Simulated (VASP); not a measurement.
# BaB2Ir2 (I4/mmm) in VASP: single point with r2SCAN

Aim: the single point of BaB2Ir2 with r2SCAN.

Everything below comes from runs of VASP 6.6.1. Logs are shortened: lines on timing, memory, paths and dates and some standing lists are left out, and cuts for length are marked.

## Step 1: The cell of the first run

The structure is tetragonal, space group I4/mmm (No. 139). The conventional cell has a = 3.965 Å, b = 3.965 Å, c = 11.495 Å, α = 90.00°, β = 90.00°, γ = 90.00°. Ir (site symmetry -4m2) has 4 B at 2.45 Å and 4 Ir at 2.80 Å within 3.2 Å. Within 3.2 Å of B (site symmetry 4mm) lie 4 Ir at 2.45 Å and 1 B at 2.87 Å and 4 Ba at 3.15 Å. Ba (site symmetry 4/mmm) has 8 B at 3.15 Å and 8 Ir at 3.49 Å and 4 Ba at 3.97 Å within 4.1 Å.

## Step 2: Single point, r2SCAN

POSCAR

```
BaB2Ir2
1.0
    0.0000000000      3.9653840000      0.0000000000
    3.9653840000      0.0000000000      0.0000000000
    1.9826920000      1.9826920000     -5.7475390000
Ir B Ba
2 2 1
Direct
    0.7500000000      0.2500000000      0.5000000000
    0.2500000000      0.7500000000      0.5000000000
    0.3750000000      0.3750000000      0.2500000000
    0.6250000000      0.6250000000      0.7500000000
    0.0000000000      0.0000000000      0.0000000000
```

INCAR.step1

```
SYSTEM = BaB2Ir2
ALGO = Normal ; EDIFF = 1E-4
ENCUT = 520 ; GGA = PE
ISMEAR = 1 ; LASPH = .True.
LCHARG = .False. ; LREAL = .False.
LWAVE = .True. ; NBANDS = 25
NELM = 60 ; PREC = Accurate
SIGMA = 0.2058
```

INCAR.step2

```
SYSTEM = BaB2Ir2
ALGO = Normal ; EDIFF = 1E-7
ENCUT = 520 ; ISIF = 2
ISMEAR = 1 ; ISTART = 1
LASPH = .True. ; LCHARG = .True.
LELF = .True. ; LMIXTAU = .True.
LREAL = .False. ; LVHAR = .True.
LWAVE = .False. ; METAGGA = R2SCAN
NBANDS = 25 ; NELM = 60
PREC = Accurate ; SIGMA = 0.2058
```

KPOINTS

```
k-points
0
Gamma
  7 7 7
  0 0 0
```

Potentials or basis: VASP PAW PBE potentials, release 64 (Ir, B, Ba_sv).

Run with:

```sh
$ cat potpaw_PBE.64/Ir/POTCAR potpaw_PBE.64/B/POTCAR potpaw_PBE.64/Ba_sv/POTCAR > POTCAR
$ cp INCAR.step1 INCAR
$ mpirun -np 1 vasp_std > vasp.out
$ cp INCAR.step2 INCAR
$ mpirun -np 1 vasp_std > vasp.out
```

OUTCAR:

```text
SYSTEM = BaB2Ir2
   EDIFF = 1E-7
   ENCUT = 520
   ISIF = 2
   ISMEAR = 1
   ISTART = 1
   LASPH = .True.
   LREAL = .False.
   METAGGA = R2SCAN
   NELM = 60
   PREC = Accurate

 ion  position               nearest neighbor table
   1  0.750  0.250  0.500-   3 2.45   4 2.45   4 2.45   3 2.45   2 2.80   2 2.80   2 2.80   2 2.80
                             5 3.49   5 3.49   5 3.49   5 3.49
   2  0.250  0.750  0.500-   3 2.45   4 2.45   4 2.45   3 2.45   1 2.80   1 2.80   1 2.80   1 2.80
                             5 3.49   5 3.49   5 3.49   5 3.49
   3  0.375  0.375  0.250-   2 2.45   1 2.45   1 2.45   2 2.45   5 3.15   5 3.15   5 3.15   5 3.15

   4  0.625  0.625  0.750-   2 2.45   1 2.45   1 2.45   2 2.45   5 3.15   5 3.15   5 3.15   5 3.15

   5  0.000  0.000  0.000-   4 3.15   4 3.15   4 3.15   3 3.15   4 3.15   3 3.15   3 3.15   3 3.15
                             1 3.49   2 3.49   2 3.49   1 3.49   2 3.49   1 3.49   2 3.49   1 3.49

  LATTYP: Found a body centered tetragonal cell.
 ALAT       =     3.9653840000
 C/A-ratio  =     2.8988562016

  Lattice vectors:

 A1 = (  -1.9826920000,   1.9826920000,   5.7475390000)
 A2 = (   1.9826920000,  -1.9826920000,   5.7475390000)
 A3 = (   1.9826920000,   1.9826920000,  -5.7475390000)

Analysis of symmetry for initial positions (statically):
=====================================================================
 Subroutine PRICEL returns:
 Original cell was already a primitive cell.

 Routine SETGRP: Setting up the symmetry group for a
 body centered tetragonal supercell.

 Subroutine GETGRP returns: Found 16 space group operations
 (whereof 16 operations were pure point group operations)
 out of a pool of 16 trial point group operations.

The static configuration has the point symmetry D_4h.

Analysis of symmetry for dynamics (positions and initial velocities):
=====================================================================
 Subroutine PRICEL returns:
 Original cell was already a primitive cell.

 Routine SETGRP: Setting up the symmetry group for a
 body centered tetragonal supercell.

 Subroutine GETGRP returns: Found 16 space group operations
 (whereof 16 operations were pure point group operations)
 out of a pool of 16 trial point group operations.

The dynamic configuration has the point symmetry D_4h.

 Subroutine INISYM returns: Found 16 space group operations
 (whereof 16 operations are pure point group operations),
 and found     1 'primitive' translations

----------------------------------------------------------------------------------------

                                     Primitive cell

  volume of cell :      90.3759

  direct lattice vectors                    reciprocal lattice vectors
     0.000000000  3.965384000  0.000000000     0.000000000  0.252182386  0.086993755
     3.965384000  0.000000000  0.000000000     0.252182386  0.000000000  0.086993755
     1.982692000  1.982692000 -5.747539000     0.000000000  0.000000000 -0.173987510

  length of vectors
     3.965384000  3.965384000  6.395024604     0.266765570  0.266765570  0.173987510

  position of ions in fractional coordinates (direct lattice)
     0.750000000  0.250000000  0.500000000
     0.250000000  0.750000000  0.500000000
     0.375000000  0.375000000  0.250000000
     0.625000000  0.625000000  0.750000000
     0.000000000  0.000000000  0.000000000

  ion indices of the primitive-cell ions
   primitive index   ion index
                 1           1
                 2           2
                 3           3
                 4           4
                 5           5

----------------------------------------------------------------------------------------

 KPOINTS: k-points

Automatic generation of k-mesh.
 Grid dimensions read from file:
 generate k-points for:    7    7    7

 Generating k-lattice:

  Cartesian coordinates                     Fractional coordinates (reciprocal lattice)
     0.000000000  0.036026055  0.012427679     0.142857143  0.000000000  0.000000000
     0.036026055  0.000000000  0.012427679     0.000000000  0.142857143  0.000000000
     0.000000000  0.000000000 -0.024855359     0.000000000  0.000000000  0.142857143

  Length of vectors
     0.038109367  0.038109367  0.024855359

  Shift w.r.t. Gamma in fractional coordinates (k-lattice)
     0.000000000  0.000000000  0.000000000

 Subroutine IBZKPT returns following result:
 ===========================================

 Found     40 irreducible k-points:

 Following reciprocal coordinates:
            Coordinates               Weight
  0.000000  0.000000  0.000000      1.000000
  0.142857  0.000000  0.000000      8.000000
  0.285714  0.000000  0.000000      8.000000
  0.428571  0.000000  0.000000      8.000000
  0.142857  0.142857  0.000000      8.000000
  0.285714  0.142857  0.000000     16.000000
[... 16 lines left out ...]
  0.285714  0.285714  0.142857      8.000000
  0.428571  0.285714  0.142857     16.000000
 [... further k-points ...]
   k-points           NKPTS =     40   k-points in BZ     NKDIM =     40   number of bands    NBANDS=     25
   number of dos      NEDOS =    301   number of ions     NIONS =      5
   total plane-waves  NPLWV =  43200
   dimension x,y,z NGX =    30 NGY =   30 NGZ =   48
   dimension x,y,z NGXF=    60 NGYF=   60 NGZF=   96
   ions per type =               2   2   1
   NGX,Y,Z   is equivalent  to a cutoff of  12.58, 12.58, 12.48 a.u.
   NGXF,Y,Z  is equivalent  to a cutoff of  25.15, 25.15, 24.96 a.u.
 SYSTEM =  BaB2Ir2
   PREC   = accura    normal or accurate (medium, high low for compatibility)
   ISTART =      1    job   : 0-new  1-cont  2-samecut
   ICHARG =      0    charge: 1-file 2-atom 10-const
   ISPIN  =      1    spin polarized calculation?
   LNONCOLLINEAR =      F non collinear calculations
   LSORBIT =      F    spin-orbit coupling
   LASPH  =      T    aspherical Exc in radial PAW
   ENCUT  =  520.0 eV  38.22 Ry    6.18 a.u.   7.37  7.37 11.89*2*pi/ulx,y,z
   NELM   =     60;   NELMIN=  2; NELMDL=  0     # of ELM steps
   EDIFF  = 0.1E-06   stopping-criterion for ELM
   LREAL  =      F    real-space projection
   EDIFFG = 0.1E-05   stopping-criterion for IOM
   NSW    =      0    number of steps for IOM
   IBRION =     -1    ionic relax: 0-MD 1-quasi-New 2-CG
   NFREE  =      0    steps in history (QN), initial steepest desc. (CG)
   ISIF   =      2    stress and relaxation
   ISYM   =      2    0-nonsym 1-usesym 2-fastsym
   POTIM  = 0.5000    time-step for ionic-motion
   TEBEG  =    0.0;   TEEND  =   0.0 temperature during run
   PSTRESS=    0.0 pullay stress
   NELECT =      34.0000    total number of electrons
   NUPDOWN=      -1.0000    fix difference up-down
   EMIN   =  10.00;   EMAX   =-10.00  energy-range for DOS
   EFERMI =   0.00;   METHOD = LEGACY
   ISMEAR =     1;   SIGMA  =   0.21  broadening in eV -4-tet -1-fermi 0-gaus
   EFERMI_NEDOS =   21; number of points for ismear=-14 and -15
   IALGO  =     38    algorithm
   IMIX   =      4    mixing-type and parameters
     AMIX     =   0.40;   BMIX     =  1.00
     AMIX_MAG =   1.60;   BMIX_MAG =  1.00
  volume/ion in A,a.u.               =      18.08       121.98
  Fermi-wavevector in a.u.,A,eV,Ry     =   1.181817  2.233311 19.003149  1.396692
  Thomas-Fermi vector in A             =   2.318083
   LORBIT       =      0    0 simple, 1 ext, 2 COOP (PROOUT), +10 PAW based schemes
   METAGGA = R2SCAN    functional components
   LHFCALC =     F    Hartree Fock is set to
   AEXX    =    0.0000 exact exchange contribution
   IVDW    =     0    specifies the selected vdW correction
   LEPSILON=     F    determine dielectric tensor
   LRPA    =     F    only Hartree local field effects (RPA)
 non-spin polarized calculation
 Methfessel and Paxton  Order N= 1 SIGMA  =   0.21
  energy-cutoff  :      520.00
  volume of cell :       90.38
 maximum number of plane-waves:      2465
 NGX is ok and might be reduce to    30
   NGX = 15   NGY = 15   NGZ = 23

 number of electron      34.0000002 magnetization

 Free energy of the ion-electron system (eV)
  ---------------------------------------------------
  ext. energy  EPLUGINS =         0.00000000
  ---------------------------------------------------
  free energy    TOTEN  =      -145.07805486 eV

  energy without entropy =     -145.07239045  energy(sigma->0) =     -145.07616672

 E-fermi :   4.5669     XC(G=0): -11.7399

 val. band max:        4.5651564021   @ k =  -0.1429  -0.1429   0.1429
 cond. band min:       4.5672936962   @ k =  -0.1429  -0.1429   0.2857
 fundamental gap:      0.0021372940
 Fermi energy:         4.5669433571

 k-point     1 :       0.0000    0.0000    0.0000
  band No.  band energies     occupation
      1     -23.2607      2.00000
      2      -8.2797      2.00000
      3      -7.8992      2.00000
      4      -7.8992      2.00000
      5      -4.9360      2.00000
      6      -2.5326      2.00000
[... 17 lines left out ...]
     24       9.4837      0.00000
     25      11.2982      0.00000

 k-point     2 :       0.1429    0.0000    0.0000
  band No.  band energies     occupation
      1     -23.2475      2.00000
      2      -8.2649      2.00000
      3      -8.1191      2.00000
      4      -7.8767      2.00000
      5      -4.6088      2.00000
      6      -2.4941      2.00000
[... 17 lines left out ...]
     24       9.7549      0.00000
     25      11.6133      0.00000

 k-point     3 :       0.2857    0.0000    0.0000
  band No.  band energies     occupation
      1     -23.2175      2.00000
      2      -8.5461      2.00000
      3      -8.2130      2.00000
      4      -7.8256      2.00000
      5      -3.8430      2.00000
      6      -2.4722      2.00000
[... 552 lines left out ...]
 k-point    23 :       0.2857    0.2857    0.1429
  band No.  band energies     occupation
      1     -23.1767      2.00000
      2      -8.4672      2.00000
      3      -8.3230      2.00000
      4      -8.1154      2.00000
      5      -3.2813      2.00000
      6      -2.2792      2.00000
[... 17 lines left out ...]
     24      10.6448      0.00000
     25      11.4029      0.00000

 k-point    24 :       0.4286    0.2857    0.1429
  band No.  band energies     occupation
      1     -23.1535      2.00000
      2      -8.6699      2.00000
      3      -8.3038      2.00000
      4      -8.0688      2.00000
      5      -2.8724      2.00000
      6      -2.4207      2.00000
[... 17 lines left out ...]
     24      11.1930      0.00000
     25      11.5602      0.00000

 [... further k-points ...]

------------------------ aborting loop because EDIFF is reached ----------------------------------------

  FORCE on cell =-STRESS in cart. coord.  units (eV):
  Direction    XX          YY          ZZ          XY          YZ          ZX
  --------------------------------------------------------------------------------------
  -------------------------------------------------------------------------------------
  Total       -9.4055674     -9.4055674    -12.7059509      0.0000000      0.0000000      0.0000000
  in kB     -166.7412888   -166.7412888   -225.2502737      0.0000000      0.0000000      0.0000000
  external PRESSURE =    -186.2442838 kB  Pullay stress =       0.0000000 kB

 VOLUME and BASIS-vectors are now :
 -----------------------------------------------------------------------------
  energy-cutoff  :      520.00
  volume of cell :       90.38
      direct lattice vectors                 reciprocal lattice vectors
     0.000000000  3.965384000  0.000000000     0.000000000  0.252182386  0.086993755
     3.965384000  0.000000000  0.000000000     0.252182386  0.000000000  0.086993755
     1.982692000  1.982692000 -5.747539000     0.000000000  0.000000000 -0.173987510

 POSITION                                       TOTAL-FORCE (eV/Angst)
 -----------------------------------------------------------------------------------
      1.98269      3.96538     -2.87377         0.000000     -0.000000     -0.000000
      3.96538      1.98269     -2.87377        -0.000000     -0.000000      0.000000
      1.98269      1.98269     -1.43688         0.000000      0.000000     -4.053695
      3.96538      3.96538     -4.31065         0.000000      0.000000      4.053695
      0.00000      0.00000      0.00000         0.000000      0.000000      0.000000
 -----------------------------------------------------------------------------------
    total drift:                                0.000000     -0.000000     -0.000000

  FREE ENERGIE OF THE ION-ELECTRON SYSTEM (eV)
  ---------------------------------------------------
  free  energy   TOTEN  =      -145.0780548589 eV

  energy  without entropy=     -145.0723904469  energy(sigma->0) =     -145.07616672
```

It took 3.2 min on 1 thread of AMD EPYC 9R45 (Zen 5), shared host; peak memory 0.24 GiB.

Results:

```yaml
Free_energy: -145.0781 eV
Pressure: -18.6 GPa
Largest_force: 4.054 eV/Å
Band_gap_on_the_k_mesh: zero (bands 17 and 18 overlap by 1.69 eV)
```

Forces on the atoms (eV/Å):
```
Ir   0.000  0.000  0.000
Ir   0.000  0.000  0.000
B    0.000  0.000 -4.054
B    0.000  0.000  4.054
Ba   0.000  0.000  0.000
```

Caveat: the cell stands under tension; the PAW data sets were made with another functional, which shifts forces and pressure a little; spin-orbit coupling is left out, which moves the levels of the heavy elements.
